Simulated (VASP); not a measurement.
# Lattice of BW2 across functionals and dispersion corrections, part 2 of 3

Which functional gives the lattice of BW2 as experiment finds it, and is a dearer one worth its cost? The start is a cell from a database of measured crystal structures.

VASP 6.6.1, plane waves and PAW; the level of theory is named at each step.

Still holding for the runs below: The k-mesh is coarse for a metal.

So far. Step 2 (Relaxation with LDA): It ends with a largest force of 0.002 eV/Å and a pressure of -0.01 GPa. The volume lies -2.5 % from that of the database's start, which holds the thermal and zero-point expansion of its experiment. The conventional cell has a = 5.515 and c = 4.716 Å.

## (3) Relaxation with PBEsol

This step: PBEsol; plane waves and PAW (B, W) (VASP 6.6.1).

PBEsol restores the gradient expansion of exchange and is tuned for the cells of solids.

File INCAR:

```
SYSTEM = BW2
PREC = Accurate
ENCUT = 520
EDIFF = 1E-06
NELM = 100
ISMEAR = -1
SIGMA = 0.05
LREAL = .FALSE.
ALGO = Normal
GGA = PS
NBANDS = 21
LASPH = .TRUE.
LORBIT = 11
LWAVE = .FALSE.
LCHARG = .FALSE.
KPAR = 4
IBRION = 2
NSW = 60
ISIF = 3
EDIFFG = -0.01
```

File POSCAR:

```
BW2
1.0
   -2.7840000000      2.7840000000      2.3720000000
    2.7840000000     -2.7840000000      2.3720000000
    2.7840000000      2.7840000000     -2.3720000000
B W
2 4
Direct
    0.2500000000      0.2500000000      0.0000000000
    0.7500000000      0.7500000000      0.0000000000
    0.6692000000      0.1692000000      0.8384000000
    0.1692000000      0.3308000000      0.5000000000
    0.3308000000      0.8308000000      0.1616000000
    0.8308000000      0.6692000000      0.5000000000
```

File KPOINTS:

```
Automatic mesh
0
Gamma
5 5 5
0 0 0
```

PAW data sets: B and W (PBE family, release 64).

Launch:

```
$ mpirun -np 4 vasp_std
```

The program printed:

```text
[banner, memory and clock lines left out]
running    4 mpi-ranks, on    1 nodes
 distrk:  each k-point on    1 cores,    4 groups
 distr:  one band on    1 cores,    1 groups

 POSCAR found type information on POSCAR B W
 POSCAR found :  2 types and       6 ions
 [... a notice as in an earlier step ...]

 LDA part: xc-table for (Slater+PW92), standard interpolation
 POSCAR, INCAR and KPOINTS ok, starting setup
 FFT: planning ... GRIDC
 FFT: planning ... GRID_SOFT
 FFT: planning ... GRID
 WAVECAR not read
 entering main loop
       N       E                     dE             d eps       ncg     rms          rms(c)
DAV:   1     0.923181208693E+02    0.92318E+02   -0.13495E+04   756   0.130E+03
DAV:   2    -0.642112517052E+02   -0.15653E+03   -0.14701E+03   914   0.314E+02
DAV:   3    -0.763904526954E+02   -0.12179E+02   -0.11536E+02  1080   0.649E+01
DAV:   4    -0.767122455594E+02   -0.32179E+00   -0.31898E+00  1067   0.107E+01
DAV:   5    -0.767183445525E+02   -0.60990E-02   -0.60800E-02  1060   0.133E+00    0.513E+01
DAV:   6    -0.721177065745E+02    0.46006E+01   -0.16812E+01  1011   0.200E+01    0.228E+01
DAV:   7    -0.715281868454E+02    0.58952E+00   -0.21740E+00   983   0.891E+00    0.679E+00
DAV:   8    -0.714610635597E+02    0.67123E-01   -0.17230E-01   984   0.264E+00    0.359E-01
DAV:   9    -0.714573989291E+02    0.36646E-02   -0.13772E-02   964   0.660E-01    0.194E-01
DAV:  10    -0.714571006004E+02    0.29833E-03   -0.10432E-03  1059   0.184E-01    0.370E-02
DAV:  11    -0.714571053068E+02   -0.47064E-05   -0.31027E-04   982   0.868E-02    0.322E-02
DAV:  12    -0.714570938997E+02    0.11407E-04   -0.74559E-05   987   0.443E-02    0.412E-03
DAV:  13    -0.714570940323E+02   -0.13256E-06   -0.29397E-06   848   0.120E-02
   1 F= -.71457094E+02 E0= -.71444276E+02  d E =-.714571E+02
 curvature:   0.00 expect dE= 0.000E+00 dE for cont linesearch  0.000E+00
 trial: gam= 0.00000 g(F)=  0.669E-02 g(S)=  0.154E+00 ort = 0.000E+00 (trialstep = 0.100E+01)
 search vector abs. value=  0.161E+00
 bond charge predicted
       N       E                     dE             d eps       ncg     rms          rms(c)
DAV:   1    -0.714069828002E+02    0.50111E-01   -0.67127E+00   756   0.180E+01    0.722E+00
DAV:   2    -0.713305005441E+02    0.76482E-01   -0.88346E-02   869   0.201E+00    0.412E+00
DAV:   3    -0.713083820596E+02    0.22118E-01   -0.11326E-01  1119   0.200E+00    0.823E-01
DAV:   4    -0.713066903350E+02    0.16917E-02   -0.29790E-02  1023   0.908E-01    0.596E-01
DAV:   5    -0.713059223609E+02    0.76797E-03   -0.37985E-03  1033   0.380E-01    0.463E-02
DAV:   6    -0.713059688493E+02   -0.46488E-04   -0.11933E-04   957   0.743E-02    0.423E-02
DAV:   7    -0.713059788684E+02   -0.10019E-04   -0.18866E-05   908   0.220E-02    0.120E-02
DAV:   8    -0.713059801245E+02   -0.12560E-05   -0.13269E-06   558   0.718E-03    0.188E-03
DAV:   9    -0.713059800534E+02    0.71095E-07   -0.25300E-07   503   0.320E-03
   2 F= -.71305980E+02 E0= -.71293593E+02  d E =0.151114E+00
[...]
3 F= -.71478860E+02 E0= -.71466311E+02  d E =-.217663E-01
[...]
4 F= -.71478869E+02 E0= -.71466324E+02  d E =-.217745E-01
[...]
5 F= -.71480293E+02 E0= -.71468331E+02  d E =-.142406E-02
 trial-energy change:   -0.001424  1 .order   -0.001408   -0.004319    0.001504
 step:   0.6360(harm=  0.6333)  dis= 0.00343  next Energy=   -71.480484 (dE=-0.162E-02)
 bond charge predicted
       N       E                     dE             d eps       ncg     rms          rms(c)
DAV:   1    -0.714804937129E+02   -0.20109E-03   -0.30548E-02   766   0.922E-01    0.456E-02
DAV:   2    -0.714804969007E+02   -0.31877E-05   -0.36243E-04  1102   0.123E-01    0.265E-02
DAV:   3    -0.714804857519E+02    0.11149E-04   -0.19596E-05   902   0.253E-02    0.840E-03
DAV:   4    -0.714804851103E+02    0.64158E-06   -0.12433E-06   633   0.776E-03
   6 F= -.71480485E+02 E0= -.71468390E+02  d E =-.161659E-02
 curvature:  -0.33 expect dE=-0.461E-05 dE for cont linesearch -0.112E-08
 trial: gam=-0.00627 g(F)=  0.170E-06 g(S)=  0.139E-04 ort =-0.423E-05 (trialstep = 0.810E+00)
 search vector abs. value=  0.143E-04
 reached required accuracy - stopping structural energy minimisation
```

Wall time 22 s (4 MPI ranks of Intel Xeon 6975P-C (Granite Rapids), shared host); peak memory 0.91 GiB.

From OUTCAR (step 3):

```text
 Found     18 irreducible k-points:

   NELECT =      30.0000    total number of electrons

 E-fermi :   8.3752

 k-point     1 :       0.0000    0.0000    0.0000
  band No.  band energies     occupation
    ...
     11       5.0425      2.00000
     12       5.5986      2.00000
     13       6.9105      2.00000
     14       7.3772      2.00000
     15       8.3842      0.91046
     16       9.1628      0.00000
     17       9.1628      0.00000
     18       9.9020      0.00000
     19      10.8516      0.00000
     20      10.8516      0.00000
    ...

 k-point     2 :       0.2000   -0.0000    0.0000
  band No.  band energies     occupation
    ...
     11       5.4061      2.00000
     12       6.3213      2.00000
     13       6.5271      2.00000
     14       6.9579      2.00000
     15       8.1506      1.97785
     16       9.1087      0.00000
     17       9.4835      0.00000
     18      10.3689      0.00000
     19      10.6881      0.00000
     20      10.8211      0.00000
    ...

  Total        0.0207208      0.0207208      0.0295329      0.0000000      0.0000000      0.0000000
  in kB        0.4587753      0.4587753      0.6538819      0.0000000      0.0000000      0.0000000
  external PRESSURE =       0.5238108 kB  Pullay stress =       0.0000000 kB

  energy-cutoff  :      520.00
  volume of cell :       72.36
      direct lattice vectors                 reciprocal lattice vectors
    -2.766954959  2.766954959  2.362939251     0.000000000  0.180704062  0.211600869
     2.766954959 -2.766954959  2.362939251     0.180704062  0.000000000  0.211600869
     2.766954959  2.766954959 -2.362939251     0.180704062  0.180704062  0.000000000

 POSITION                                       TOTAL-FORCE (eV/Angst)
 -----------------------------------------------------------------------------------
      0.00000      0.00000      1.18147        -0.000000      0.000000      0.000000
      0.00000      0.00000      3.54441        -0.000000      0.000000      0.000000
      0.93131      3.69827      0.00000         0.000663      0.000663      0.000000
      1.83564      0.93131     -0.00000        -0.000663      0.000663      0.000000
      1.83564     -0.93131      2.36294        -0.000663     -0.000663     -0.000000
      0.93131      1.83564      2.36294         0.000663     -0.000663      0.000000
 -----------------------------------------------------------------------------------
    total drift:                               -0.000000      0.000000     -0.000000

  FREE ENERGIE OF THE ION-ELECTRON SYSTEM (eV)
  ---------------------------------------------------
  free  energy   TOTEN  =       -71.4804851103 eV

  energy  without entropy=      -71.4562945934  energy(sigma->0) =      -71.46838985

 total charge
# of ion       s       p       d       tot
------------------------------------------
    1        0.672   1.149   0.000   1.821
    2        0.672   1.149   0.000   1.821
    3        0.644   0.791   4.325   5.761
    4        0.644   0.791   4.325   5.761
    5        0.644   0.791   4.325   5.761
    6        0.644   0.791   4.325   5.761
--------------------------------------------------
tot          3.921   5.463  17.301  26.686

[... 9 parts as in an earlier step ...]

[... 5 further parts left out ...]
```

The PAW data sets were made with PBE, which is usual practice but a small mismatch for other functionals.

The steps of the relaxation:

| step | energy less that of the first step (eV) | largest force (eV/Å) | pressure (GPa) | volume (Å³) |
| --- | --- | --- | --- | --- |
| 1 | 0.0000 | 0.1861 | -5.50 | 73.54 |
| 2 | 0.1511 | 0.0128 | 18.07 | 69.15 |
| 3 | -0.0218 | 0.1525 | 0.12 | 72.36 |
| 4 | -0.0218 | 0.1517 | 0.24 | 72.34 |
| 5 | -0.0232 | 0.0537 | -0.01 | 72.37 |
| 6 | -0.0234 | 0.0009 | 0.05 | 72.36 |

| conventional cell, symmetrised | before | after | change |
| --- | --- | --- | --- |
| a (Å) | 5.568 | 5.534 | -0.6 % |
| b (Å) | 5.568 | 5.534 | -0.6 % |
| c (Å) | 4.744 | 4.726 | -0.4 % |
| volume (Å³/atom) | 12.26 | 12.06 | -1.6 % |

The relaxed structure:

```xyz
6
Lattice="-2.7670 2.7670 2.3629 2.7670 -2.7670 2.3629 2.7670 2.7670 -2.3629" Properties=species:S:1:pos:R:3 pbc="T T T"
B     0.0000    0.0000    1.1815
B     0.0000    0.0000    3.5444
W     0.9313    3.6983    0.0000
W     1.8356    0.9313    0.0000
W     1.8356   -0.9313    2.3629
W     0.9313    1.8356    2.3629
```

This step gave:

| Quantity | Value |
| --- | --- |
| free energy (TOTEN) | -71.4805 eV |
| energy at zero smearing | -71.4684 eV |
| Fermi energy | 8.375 eV |
| pressure | 0.05238 GPa |
| SCF cycles over all ionic steps | 43 |

It ends at 12.06 Å³/atom, -1.6 % from the start, with 0.05 GPa left. The conventional cell has a = 5.534 and c = 4.726 Å.

## (4) Relaxation with r2SCAN

This step: r2SCAN; plane waves and PAW (B, W) (VASP 6.6.1).

r2SCAN adds the kinetic-energy density, costs more than a GGA and is run with LASPH.

INCAR, as its differences from that of step 3:

```diff
@@ -9,5 +9,5 @@
 ALGO = Normal
-GGA = PS
+METAGGA = R2SCAN
+LASPH = .TRUE.
 NBANDS = 21
-LASPH = .TRUE.
 LORBIT = 11
```

POSCAR is that of step 3.

KPOINTS is that of step 3.

Launch:

```
$ mpirun -np 4 vasp_std
```

The program printed:

```text
[banner, memory and clock lines left out]
running    4 mpi-ranks, on    1 nodes
[...]
[... a notice as in an earlier step ...]

 LDA part: xc-table for (None), standard interpolation
 POSCAR, INCAR and KPOINTS ok, starting setup
[...]
entering main loop
       N       E                     dE             d eps       ncg     rms          rms(c)
DAV:   1    -0.481563831780E+02   -0.48156E+02   -0.14163E+04   756   0.136E+03
DAV:   2    -0.211240351897E+03   -0.16308E+03   -0.15291E+03   893   0.331E+02
DAV:   3    -0.224807701178E+03   -0.13567E+02   -0.12847E+02  1088   0.698E+01
DAV:   4    -0.225180147162E+03   -0.37245E+00   -0.36879E+00  1078   0.118E+01
[...]
DAV:  12    -0.222212162534E+03   -0.16144E-05   -0.11868E-05  1090   0.218E-02    0.820E-03
DAV:  13    -0.222212160059E+03    0.24750E-05   -0.15750E-06   646   0.800E-03    0.371E-03
DAV:  14    -0.222212159812E+03    0.24659E-06   -0.17477E-07   598   0.359E-03
   1 F= -.22221216E+03 E0= -.22220153E+03  d E =-.222212E+03
[... from here on, the cycles between the ionic steps are left out ...]
   2 F= -.22218279E+03 E0= -.22217292E+03  d E =0.293737E-01
   3 F= -.22221812E+03 E0= -.22220773E+03  d E =-.596011E-02
   4 F= -.22221891E+03 E0= -.22220899E+03  d E =-.785880E-03
   5 F= -.22221917E+03 E0= -.22220910E+03  d E =-.104557E-02
[...]
reached required accuracy - stopping structural energy minimisation
```

It took 59 s on 4 MPI ranks; peak memory 0.96 GiB; 3.7 min of CPU time.

OUTCAR, selected parts (step 4):

```text
  Total        0.0020138      0.0020138      0.0438098      0.0000000      0.0000000      0.0000000
  in kB        0.0442084      0.0442084      0.9617256      0.0000000      0.0000000      0.0000000
  external PRESSURE =       0.3500474 kB  Pullay stress =       0.0000000 kB

 POSITION                                       TOTAL-FORCE (eV/Angst)
 -----------------------------------------------------------------------------------
      0.00000      0.00000      1.18502        -0.000000     -0.000000      0.000000
      0.00000      0.00000      3.55506        -0.000000      0.000000      0.000000
      0.93467      3.70931      0.00000         0.001725      0.001725      0.000000
      1.83998      0.93467     -0.00000        -0.001725      0.001725      0.000000
      1.83998     -0.93467      2.37004        -0.001725     -0.001725     -0.000000
      0.93467      1.83998      2.37004         0.001725     -0.001725     -0.000000
 -----------------------------------------------------------------------------------
    total drift:                               -0.000000      0.000000      0.000000

  FREE ENERGIE OF THE ION-ELECTRON SYSTEM (eV)
  ---------------------------------------------------
  free  energy   TOTEN  =      -222.2191654951 eV

  energy  without entropy=     -222.1990356278  energy(sigma->0) =     -222.20910056

[... 2 parts as in an earlier step ...]

[... 2 further parts left out ...]
[key lines of the parts left out:]
E-fermi :   8.3081
```

The steps of the relaxation:

| step | energy less that of the first step (eV) | largest force (eV/Å) | pressure (GPa) | volume (Å³) |
| --- | --- | --- | --- | --- |
| 1 | 0.0000 | 0.1745 | -2.55 | 73.54 |
| 2 | 0.0294 | 0.0517 | 7.85 | 71.48 |
| 3 | -0.0060 | 0.1159 | 0.36 | 72.93 |
| 4 | -0.0067 | 0.0631 | -0.12 | 73.01 |
| 5 | -0.0070 | 0.0024 | 0.04 | 72.98 |

| conventional cell, symmetrised | before | after | change |
| --- | --- | --- | --- |
| a (Å) | 5.568 | 5.549 | -0.3 % |
| b (Å) | 5.568 | 5.549 | -0.3 % |
| c (Å) | 4.744 | 4.740 | -0.1 % |
| volume (Å³/atom) | 12.26 | 12.16 | -0.8 % |

The relaxed structure:

```xyz
6
Lattice="-2.7746 2.7746 2.3700 2.7746 -2.7746 2.3700 2.7746 2.7746 -2.3700" Properties=species:S:1:pos:R:3 pbc="T T T"
B     0.0000    0.0000    1.1850
B     0.0000    0.0000    3.5551
W     0.9347    3.7093    0.0000
W     1.8400    0.9347    0.0000
W     1.8400   -0.9347    2.3700
W     0.9347    1.8400    2.3700
```

It ends at 12.16 Å³/atom, -0.8 % from the start, with 0.04 GPa left. The conventional cell has a = 5.549 and c = 4.740 Å.

## (5) Relaxation with r2SCAN + rVV10

This step: r2SCAN with rVV10; plane waves and PAW (B, W) (VASP 6.6.1).

LUSE_VDW switches on a nonlocal correlation term for dispersion.

INCAR, as its differences from that of step 4:

```diff
@@ -10,2 +10,6 @@
 METAGGA = R2SCAN
+LUSE_VDW = .TRUE.
+IVDW_NL = 2
+BPARAM = 11.95
+CPARAM = 0.0093
 LASPH = .TRUE.
```

POSCAR is that of step 4.

KPOINTS is that of step 4.

Launch:

```
$ mpirun -np 4 vasp_std
```

The program printed:

```text
[banner, memory and clock lines left out]
running    4 mpi-ranks, on    1 nodes
[...]
|                                                                             |
|               ----> ADVICE to this user running VASP <----                  |
|                                                                             |
|     You have switched on vdW-DFT.                                           |
|     This routine was written and supplied by Jiri Klimes. We recommend      |
|     that you carefully read and cite the following publications:            |
|       J. Klimes, D.R. Bowler, A. Michelides                                 |
|          J. Phys.: Cond Matt. 22 022201 (2010)                              |
|       J. Klimes, D.R. Bowler, A. Michelides                                 |
|          Phys. Rev. B. 83, 195131 (2011)                                    |
|     and references therein.                                                 |
|                                                                             |

[...]
DAV:  13    -0.221862631215E+03    0.25496E-05   -0.17186E-06   654   0.832E-03    0.397E-03
Total rVV10 correction in eV:      0.3492524    48.9894232
Total rVV10 correction in eV:      0.3492524    48.9894232
Total rVV10 correction in eV:      0.3492524    48.9894232
Total rVV10 correction in eV:      0.3492524    48.9894232
DAV:  14    -0.221862630928E+03    0.28751E-06   -0.18082E-07   593   0.366E-03
Total rVV10 correction in eV:      0.3492489    48.9894232
Total rVV10 correction in eV:      0.3492489    48.9894232
Total rVV10 correction in eV:      0.3492489    48.9894232
Total rVV10 correction in eV:      0.3492489    48.9894232
Total rVV10 correction in eV:      0.3492496    48.9894232
Total rVV10 correction in eV:      0.3492496    48.9894232
Total rVV10 correction in eV:      0.3492496    48.9894232
Total rVV10 correction in eV:      0.3492496    48.9894232
   1 F= -.22186263E+03 E0= -.22185202E+03  d E =-.221863E+03
[... from here on, the cycles between the ionic steps are left out ...]
   2 F= -.22180412E+03 E0= -.22179429E+03  d E =0.585093E-01
   3 F= -.22187241E+03 E0= -.22186203E+03  d E =-.977742E-02
   4 F= -.22187341E+03 E0= -.22186352E+03  d E =-.100595E-02
   5 F= -.22187367E+03 E0= -.22186363E+03  d E =-.125777E-02
[...]
reached required accuracy - stopping structural energy minimisation
```

It took 3.4 min on 4 MPI ranks; peak memory 1.6 GiB; 13 min of CPU time.

From OUTCAR (step 5):

```text
  Total       -0.0058896     -0.0058896      0.0321845      0.0000000     -0.0000000      0.0000000
  in kB       -0.1296178     -0.1296178      0.7083162      0.0000000     -0.0000000      0.0000000
  external PRESSURE =       0.1496936 kB  Pullay stress =       0.0000000 kB

 POSITION                                       TOTAL-FORCE (eV/Angst)
 -----------------------------------------------------------------------------------
      0.00000      0.00000      1.18390        -0.000000      0.000000      0.000000
      0.00000      0.00000      3.55171        -0.000000      0.000000      0.000000
      0.93361      3.70605      0.00000         0.000996      0.000996      0.000000
      1.83883      0.93361     -0.00000        -0.000996      0.000996     -0.000000
      1.83883     -0.93361      2.36781        -0.000996     -0.000996     -0.000000
      0.93361      1.83883      2.36781         0.000996     -0.000996     -0.000000
 -----------------------------------------------------------------------------------
    total drift:                               -0.000000      0.000000      0.000000

  FREE ENERGIE OF THE ION-ELECTRON SYSTEM (eV)
  ---------------------------------------------------
  free  energy   TOTEN  =      -221.8736661203 eV

  energy  without entropy=     -221.8536020903  energy(sigma->0) =     -221.86363411

[... 2 parts as in an earlier step ...]

[... 2 further parts left out ...]
[key lines of the parts left out:]
E-fermi :   8.3357
```

The steps of the relaxation:

| step | energy less that of the first step (eV) | largest force (eV/Å) | pressure (GPa) | volume (Å³) |
| --- | --- | --- | --- | --- |
| 1 | 0.0000 | 0.1872 | -3.48 | 73.54 |
| 2 | 0.0585 | 0.0471 | 11.07 | 70.74 |
| 3 | -0.0098 | 0.1326 | 0.29 | 72.76 |
| 4 | -0.0108 | 0.0627 | -0.11 | 72.82 |
| 5 | -0.0110 | 0.0014 | 0.01 | 72.80 |

| conventional cell, symmetrised | before | after | change |
| --- | --- | --- | --- |
| a (Å) | 5.568 | 5.545 | -0.4 % |
| b (Å) | 5.568 | 5.545 | -0.4 % |
| c (Å) | 4.744 | 4.736 | -0.2 % |
| volume (Å³/atom) | 12.26 | 12.13 | -1.0 % |

Final coordinates:

```xyz
6
Lattice="-2.7724 2.7724 2.3678 2.7724 -2.7724 2.3678 2.7724 2.7724 -2.3678" Properties=species:S:1:pos:R:3 pbc="T T T"
B     0.0000    0.0000    1.1839
B     0.0000    0.0000    3.5517
W     0.9336    3.7061    0.0000
W     1.8388    0.9336    0.0000
W     1.8388   -0.9336    2.3678
W     0.9336    1.8388    2.3678
```

It ends at 12.13 Å³/atom, -1.0 % from the start, with 0.01 GPa left. The conventional cell has a = 5.545 and c = 4.736 Å. Against plain r2SCAN, the dispersion term moves a by -0.1 % and c by -0.1 %.

[end of part 2 of 3]

[Lines on the potential files, build, host, timing and source positions are cut from VASP's logs without a mark.]

[Logs are printed without paths, hosts, clocks, repeated set-up lines and the standing remarks that a program may print on its own settings, such as how far it seeks lower states.]

[Hosts, paths, dates, database ids (printed as entryN), source tags and the programs' standing remarks are cut or masked in the printed files.]

[A measured line is paired with the nearest computed mode of its activity, which favours agreement.]

[In band tables of VASP the shares of atoms and orbitals are scaled to a sum of 1 inside the atoms' spheres.]
